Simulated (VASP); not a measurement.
## A VASP study of TiTe2 (r2SCAN): structure first, properties next

Aim: relax TiTe2 with r2SCAN, compute its properties on that cell and hold them against experiment. The steps: first try, relaxing cell and atoms (r2SCAN), second relaxation, single point with fields (r2SCAN), band structure (r2SCAN), density of states (r2SCAN), zone-centre phonons (r2SCAN), volume scan with r2SCAN and fit for r2SCAN. The start is a cell from a database of measured crystal structures.

Main program and level: VASP 6.6.1; r2SCAN, no spin polarisation; plane waves and PAW (Ti_sv, Te).

**What experiment says.**

For TiTe2, 1T, CdI2-type trigonal (single crystal), “Switching of the topologically trivial and non-trivial quantum phase transitions in compressed 1T-TiTe2: Experiments and Theory” (2017, arxiv:1709.00815) quotes earlier work: Raman mode (Eg, earlier experiment (Ref. 34)) 102 cm⁻¹ [literature value quoted from Ref. 34, single crystal]; Raman mode (A1g, earlier experiment (Ref. 34)) 145 cm⁻¹ [literature value quoted from Ref. 34, single crystal].

## Step 1: Set-up

Before any relaxation, the start is as follows. The structure is trigonal, space group P-3m1 (No. 164). Conventional cell: a = 3.777 Å, b = 3.777 Å, c = 6.498 Å, α = 90.00°, β = 90.00°, γ = 120.00°. Ti has 6 Te at 2.77 Å nearest. Te has 3 Ti at 2.77 Å nearest. Farther neighbours and most contacts between anions are not listed.

## Step 2: First try

This run is made with a changed input; what comes of it follows.

The input, INCAR:

```
SYSTEM = TiTe2
PREC = Accurate
ENCUT = 400
EDIFF = 1E-06
NELM = 87
ISMEAR = 0
SIGMA = 0.05
LREAL = .FALSE.
ALGO = Normal
METAGGA = R2SCAN
LASPH = .TRUE.
NBANDS = 18
LORBIT = 11
LWAVE = .FALSE.
LCHARG = .FALSE.
KPAR = 2
IBRION = 2
NSW = 1
ISIF = 3
EDIFFG = -0.01
```

The input, POSCAR:

```
TiTe2
1.0
    3.7770000000      0.0000000000      0.0000000000
   -1.8885000000      3.2709779501      0.0000000000
    0.0000000000      0.0000000000      6.4980000000
Ti Te
1 2
Direct
    0.0000000000      0.0000000000      0.0000000000
    0.6666666667      0.3333333333      0.2628000000
    0.3333333333      0.6666666667      0.7372000000
```

The input, KPOINTS:

```
Automatic mesh
0
Gamma
6 6 3
0 0 0
```

The projector-augmented-wave data sets are Ti_sv and Te (PBE family, release 64).

Command:

```
$ mpirun -np 2 vasp_std
```

Log:

```text
[banner, memory and clock lines left out]
running    2 mpi-ranks, on    1 nodes
[...]
|                                                                             |
|               ----> ADVICE to this user running VASP <----                  |
|                                                                             |
|     You enforced a specific xc type in the INCAR file but a different       |
|     [... a line on the potential file left out ...]
|     I HOPE YOU KNOW WHAT YOU ARE DOING!                                     |
|                                                                             |

 LDA part: xc-table for (None), standard interpolation
 POSCAR, INCAR and KPOINTS ok, starting setup
[...]
entering main loop
       N       E                     dE             d eps       ncg     rms          rms(c)
DAV:   1     0.110525699361E+03    0.11053E+03   -0.97218E+03   612   0.106E+03
DAV:   2    -0.585571809674E+02   -0.16908E+03   -0.16570E+03   672   0.292E+02
DAV:   3    -0.725467896230E+02   -0.13990E+02   -0.13700E+02   908   0.813E+01
DAV:   4    -0.731026106626E+02   -0.55582E+00   -0.55386E+00   828   0.147E+01
[...]
DAV:  15    -0.662440457002E+02   -0.21639E-05   -0.13362E-05   686   0.218E-02    0.156E-02
DAV:  16    -0.662440468312E+02   -0.11311E-05   -0.19903E-06   478   0.944E-03    0.932E-03
DAV:  17    -0.662440469113E+02   -0.80031E-07   -0.63987E-07   354   0.657E-03
   1 F= -.66244047E+02 E0= -.66242501E+02  d E =-.662440E+02
[...]
```

Wall time 34 s (2 MPI ranks of Intel Xeon Platinum 8488C (Sapphire Rapids), shared host); peak memory 0.35 GiB.

The logs omit lines about the potential files and the build; timing stands in the text.

OUTCAR, selected parts (step 2):

```text
 k-point     1 :       0.0000    0.0000    0.0000
  band No.  band energies     occupation
    ...
      5      -6.1844      2.00000
      6      -4.5987      2.00000
      7       1.2987      2.00000
      8       4.8864      2.00000
      9       4.8864      2.00000
     10       7.2394      0.00000
     11       7.2394      0.00000
     12       7.2479      0.00000
     13       7.2762      0.00000
     14       7.7746      0.00000
    ...

  Total        0.5471804      0.5471804      0.1755295      0.0000000      0.0000000      0.0000000
  in kB       10.9203561     10.9203561      3.5031312      0.0000000      0.0000000      0.0000000
  external PRESSURE =       8.4479478 kB  Pullay stress =       0.0000000 kB

 POSITION                                       TOTAL-FORCE (eV/Angst)
 -----------------------------------------------------------------------------------
      0.00000      0.00000      0.00000        -0.000000      0.000000      0.000000
      1.88850      1.09033      1.70767        -0.000000      0.000000     -0.218498
     -0.00000      2.18065      4.79033         0.000000     -0.000000      0.218498
 -----------------------------------------------------------------------------------
    total drift:                                0.000000     -0.000000      0.000000

  FREE ENERGIE OF THE ION-ELECTRON SYSTEM (eV)
  ---------------------------------------------------
  free  energy   TOTEN  =       -66.2440469113 eV

  energy  without entropy=      -66.2409546227  energy(sigma->0) =      -66.24250077

[... 19 further parts left out ...]
[key lines of the parts left out:]
E-fermi :   6.8132
```

CONTCAR:

```
TiTe2
   1.00000000000000
     3.7770000000000001    0.0000000000000000    0.0000000000000000
    -1.8885000000000001    3.2709779500999998    0.0000000000000000
     0.0000000000000000    0.0000000000000000    6.4980000000000002
  Ti              Te
     1     2
Direct
     0.0000000000000000    0.0000000000000000    0.0000000000000000
     0.6666666667000030    0.3333333332999970    0.2627999999999986
     0.3333333332999970    0.6666666667000030    0.7372000000000014
```

The relaxation used up its NSW steps before forces and stress met EDIFFG.

The fault in the input: too few ionic steps (NSW = "1"). Raise NSW.

## Step 3: Relaxing cell and atoms (r2SCAN)

Properties are meant for the cell that this level of theory prefers, so cell and atoms are relaxed first (ISIF = 3) until forces and stress are small; EDIFFG sets the threshold.

INCAR, as its differences from that of step 2:

```diff
@@ -4,3 +4,3 @@
 EDIFF = 1E-06
-NELM = 87
+NELM = 100
 ISMEAR = 0
@@ -17,3 +17,3 @@
 IBRION = 2
-NSW = 1
+NSW = 60
 ISIF = 3
```

POSCAR is that of step 2.

KPOINTS is that of step 2.

Command:

```
$ mpirun -np 2 vasp_std
```

Log:

```text
[banner, memory and clock lines left out]
running    2 mpi-ranks, on    1 nodes
 distrk:  each k-point on    1 cores,    2 groups
 distr:  one band on    1 cores,    1 groups

 POSCAR found type information on POSCAR TiTe
 POSCAR found :  2 types and       3 ions
 [... a notice as in an earlier step ...]

 LDA part: xc-table for (None), standard interpolation
 POSCAR, INCAR and KPOINTS ok, starting setup
 FFT: planning ... GRIDC
 FFT: planning ... GRID_SOFT
 FFT: planning ... GRID
 WAVECAR not read
 entering main loop
       N       E                     dE             d eps       ncg     rms          rms(c)
[... 17 cycles as in an earlier step ...]
   1 F= -.66244047E+02 E0= -.66242501E+02  d E =-.662440E+02
 curvature:   0.00 expect dE= 0.000E+00 dE for cont linesearch  0.000E+00
 trial: gam= 0.00000 g(F)=  0.461E-02 g(S)=  0.101E-01 ort = 0.000E+00 (trialstep = 0.100E+01)
 search vector abs. value=  0.147E-01
 bond charge predicted
       N       E                     dE             d eps       ncg     rms          rms(c)
DAV:   1    -0.663559125184E+02   -0.11187E+00   -0.20808E+00   774   0.167E+01    0.295E+00
DAV:   2    -0.664329856410E+02   -0.77073E-01   -0.22480E+00   728   0.120E+01    0.260E+00
DAV:   3    -0.662506983683E+02    0.18229E+00   -0.75416E-01   784   0.535E+00    0.568E-01
DAV:   4    -0.662530872139E+02   -0.23888E-02   -0.37566E-02   718   0.104E+00    0.204E-01
DAV:   5    -0.662532413440E+02   -0.15413E-03   -0.94061E-03   890   0.732E-01    0.205E-01
DAV:   6    -0.662533296583E+02   -0.88314E-04   -0.12998E-03   730   0.219E-01    0.822E-02
DAV:   7    -0.662536978657E+02   -0.36821E-03   -0.10410E-03   830   0.158E-01    0.752E-02
DAV:   8    -0.662536499107E+02    0.47955E-04   -0.49393E-04   692   0.120E-01    0.330E-02
DAV:   9    -0.662536564656E+02   -0.65549E-05   -0.28483E-05   828   0.353E-02    0.228E-02
DAV:  10    -0.662536563550E+02    0.11062E-06   -0.19879E-06   538   0.104E-02
   2 F= -.66253656E+02 E0= -.66251933E+02  d E =-.960944E-02
[... from here on, the cycles between the ionic steps are left out ...]
   3 F= -.66254570E+02 E0= -.66252792E+02  d E =-.105235E-01
   4 F= -.66260399E+02 E0= -.66258656E+02  d E =-.582882E-02
   5 F= -.66260939E+02 E0= -.66259227E+02  d E =-.636899E-02
   6 F= -.66264030E+02 E0= -.66262253E+02  d E =-.309017E-02
   7 F= -.66268943E+02 E0= -.66267420E+02  d E =-.800315E-02
   8 F= -.66269417E+02 E0= -.66268146E+02  d E =-.847776E-02
   9 F= -.66268405E+02 E0= -.66267274E+02  d E =0.101252E-02
  10 F= -.66270049E+02 E0= -.66268894E+02  d E =-.631819E-03
  11 F= -.66270473E+02 E0= -.66269280E+02  d E =-.424495E-03
  12 F= -.66270482E+02 E0= -.66269273E+02  d E =-.432672E-03
  13 F= -.66270485E+02 E0= -.66269279E+02  d E =-.436524E-03
  14 F= -.66270486E+02 E0= -.66269283E+02  d E =-.436635E-03
  15 F= -.66270516E+02 E0= -.66269316E+02  d E =-.304220E-04
  16 F= -.66270519E+02 E0= -.66269320E+02  d E =-.337822E-04
  17 F= -.66270550E+02 E0= -.66269363E+02  d E =-.303644E-04
  18 F= -.66270604E+02 E0= -.66269442E+02  d E =-.849423E-04
  19 F= -.66270583E+02 E0= -.66269409E+02  d E =-.636384E-04
  20 F= -.66270610E+02 E0= -.66269448E+02  d E =-.908684E-04
  21 F= -.66270647E+02 E0= -.66269478E+02  d E =-.371044E-04
  22 F= -.66270645E+02 E0= -.66269453E+02  d E =-.345571E-04
  23 F= -.66270664E+02 E0= -.66269480E+02  d E =-.535977E-04
 curvature:  -2.79 expect dE=-0.190E-03 dE for cont linesearch -0.101E-05
 trial: gam= 1.63451 g(F)=  0.156E-04 g(S)=  0.523E-04 ort =-0.649E-05 (trialstep = 0.473E+00)
 search vector abs. value=  0.358E-03
 bond charge predicted
       N       E                     dE             d eps       ncg     rms          rms(c)
DAV:   1    -0.662706988278E+02   -0.35475E-04   -0.26998E-03   618   0.365E-01    0.493E-02
DAV:   2    -0.662707350718E+02   -0.36244E-04   -0.78261E-04   668   0.208E-01    0.546E-02
DAV:   3    -0.662706827903E+02    0.52281E-04   -0.30606E-04   724   0.111E-01    0.130E-02
DAV:   4    -0.662706834110E+02   -0.62068E-06   -0.11210E-05   790   0.192E-02    0.642E-03
DAV:   5    -0.662706833544E+02    0.56614E-07   -0.73583E-07   426   0.730E-03
  24 F= -.66270683E+02 E0= -.66269493E+02  d E =-.195270E-04
 trial-energy change:   -0.000020  1 .order   -0.000017   -0.000027   -0.000008
 step:   0.6642(harm=  0.6642)  dis= 0.00189  next Energy=   -66.270683 (dE=-0.190E-04)
 reached required accuracy - stopping structural energy minimisation
```

Elapsed: 7 min, on 2 MPI ranks; peak memory 0.37 GiB; 14 min of CPU time.

OUTCAR, selected parts (step 3):

```text
The static configuration has the point symmetry D_3d.

 Found     17 irreducible k-points:

   NELECT =      24.0000    total number of electrons

 E-fermi :   5.9801

 k-point     1 :       0.0000    0.0000    0.0000
  band No.  band energies     occupation
    ...
      5      -6.7161      2.00000
      6      -5.4033      2.00000
      7       0.9072      2.00000
      8       4.0384      2.00000
      9       4.0384      2.00000
     10       6.0085      0.42188
     11       6.3692      0.00000
     12       6.3693      0.00000
     13       6.4928      0.00000
     14       6.8713      0.00000
    ...

 k-point     2 :       0.1667    0.0000    0.0000
  band No.  band energies     occupation
    ...
      8       3.3602      2.00000
      9       4.0660      2.00000
     10       4.6267      2.00000
     11       5.6063      2.00000
     12       5.8814      1.99473
     13       6.3507      0.00000
     14       7.1243      0.00000
     15       7.2901      0.00000
     16       8.5820      0.00000
     17       9.0158      0.00000
    ...

  Total       -0.0217905     -0.0217905     -0.0037603      0.0000000      0.0000000      0.0000000
  in kB       -0.4068123     -0.4068123     -0.0702024      0.0000000      0.0000000      0.0000000
  external PRESSURE =      -0.2946090 kB  Pullay stress =       0.0000000 kB

  energy-cutoff  :      400.00
  volume of cell :       85.82
      direct lattice vectors                 reciprocal lattice vectors
     3.811812381  0.000000000 -0.000000000     0.262342398  0.151463454 -0.000000000
    -1.905906190  3.301126356  0.000000000    -0.000000000  0.302926908 -0.000000000
    -0.000000000  0.000000000  6.820080878     0.000000000 -0.000000000  0.146625827

 POSITION                                       TOTAL-FORCE (eV/Angst)
 -----------------------------------------------------------------------------------
      0.00000      0.00000      0.00000         0.000000     -0.000000      0.000000
      1.90591      1.10038      1.69322         0.000000     -0.000000     -0.002881
     -0.00000      2.20075      5.12686        -0.000000      0.000000      0.002881
 -----------------------------------------------------------------------------------
    total drift:                                0.000000      0.000000     -0.000000

  FREE ENERGIE OF THE ION-ELECTRON SYSTEM (eV)
  ---------------------------------------------------
  free  energy   TOTEN  =       -66.2706833544 eV

  energy  without entropy=      -66.2683023671  energy(sigma->0) =      -66.26949286

 reached required accuracy - stopping structural energy minimisation

 total charge
# of ion       s       p       d       tot
------------------------------------------
    1        2.163   6.129   1.798  10.090
    2        1.386   2.055   0.035   3.475
    3        1.386   2.055   0.035   3.475
--------------------------------------------------
tot          4.934  10.239   1.867  17.040

[... 7 parts as in an earlier step ...]

[... 5 further parts left out ...]
```

This run has no spin polarisation, although Ti can carry a moment. The k-mesh is coarse for a metal. The bonds form layers, held to each other by dispersion, which r2SCAN holds only at short range, so the spacing between them may come out too wide. The PAW data sets were made with PBE, which is usual practice but a small mismatch for other functionals. The run keeps the 12 symmetry operations of its start, so it cannot find a distortion of lower symmetry.

Step by step (22 of 24):

```tsv
step	energy less that of the first step (eV)	largest force (eV/Å)	pressure (GPa)	volume (Å³)
1	0.0000	0.2185	0.84	80.28
2	-0.0096	0.2467	-0.06	81.93
3	-0.0105	0.2609	-0.53	82.76
4	-0.0164	0.0872	-0.10	82.93
5	-0.0169	0.0145	0.11	83.00
6	-0.0200	0.0109	0.15	83.27
8	-0.0254	0.0056	0.36	84.37
9	-0.0244	0.1392	-0.63	86.05
10	-0.0260	0.0554	-0.03	85.00
11	-0.0264	0.0175	-0.01	85.25
12	-0.0264	0.0032	-0.01	85.34
13	-0.0264	0.0075	-0.02	85.31
14	-0.0264	0.0104	-0.03	85.29
15	-0.0265	0.0062	0.08	85.22
16	-0.0265	0.0026	0.06	85.24
17	-0.0265	0.0007	0.06	85.27
19	-0.0265	0.0202	0.03	85.58
20	-0.0266	0.0123	0.03	85.47
21	-0.0266	0.0123	0.02	85.59
22	-0.0266	0.0128	-0.10	85.93
23	-0.0266	0.0127	-0.06	85.80
24	-0.0266	0.0029	-0.03	85.82
```

```tsv
conventional cell, symmetrised	before	after	change
a (Å)	3.777	3.812	+0.9 %
b (Å)	3.777	3.812	+0.9 %
c (Å)	6.498	6.820	+5.0 %
volume (Å³/atom)	26.76	28.61	+6.9 %
```

The atoms that moved most (Å, as changes of fractional coordinates times the final cell):

```tsv
atom	dx	dy	dz	length
Te3	0.000	0.000	0.099	0.099
Te2	0.000	0.000	-0.099	0.099
```

The relaxed structure:

```xyz
3
Lattice="3.8118 0.0000 0.0000 -1.9059 3.3011 0.0000 0.0000 0.0000 6.8201" Properties=species:S:1:pos:R:3 pbc="T T T"
Ti    0.0000    0.0000    0.0000
Te    1.9059    1.1004    1.6932
Te    0.0000    2.2008    5.1269
```

Numbers from this step:

```
electrons                       : 24
bands                           : 18
irreducible k-points            : 17
symmetry operations             : 12
free energy (TOTEN)             : -66.2707 eV
energy at zero smearing         : -66.2695 eV
Fermi energy                    : 5.980 eV
pressure                        : -0.02946 GPa
metallic                        : yes
SCF cycles over all ionic steps : 186
```

It ends with a largest force of 0.003 eV/Å and a pressure of -0.03 GPa. The volume lies +6.9 % from that of the database's start.

(Continued in part 2 of 5.)

[Lines on the potential files, build, host, timing and source positions are cut from VASP's logs without a mark.]

[Logs are printed without paths, hosts, clocks, repeated set-up lines and the standing remarks that a program may print on its own settings, such as how far it seeks lower states.]

[Hosts, paths, dates, database ids (printed as entryN), source tags and the programs' standing remarks are cut or masked in the printed files.]

[A measured line is paired with the nearest computed mode of its activity, which favours agreement.]

[In band tables of VASP the shares of atoms and orbitals are scaled to a sum of 1 inside the atoms' spheres.]
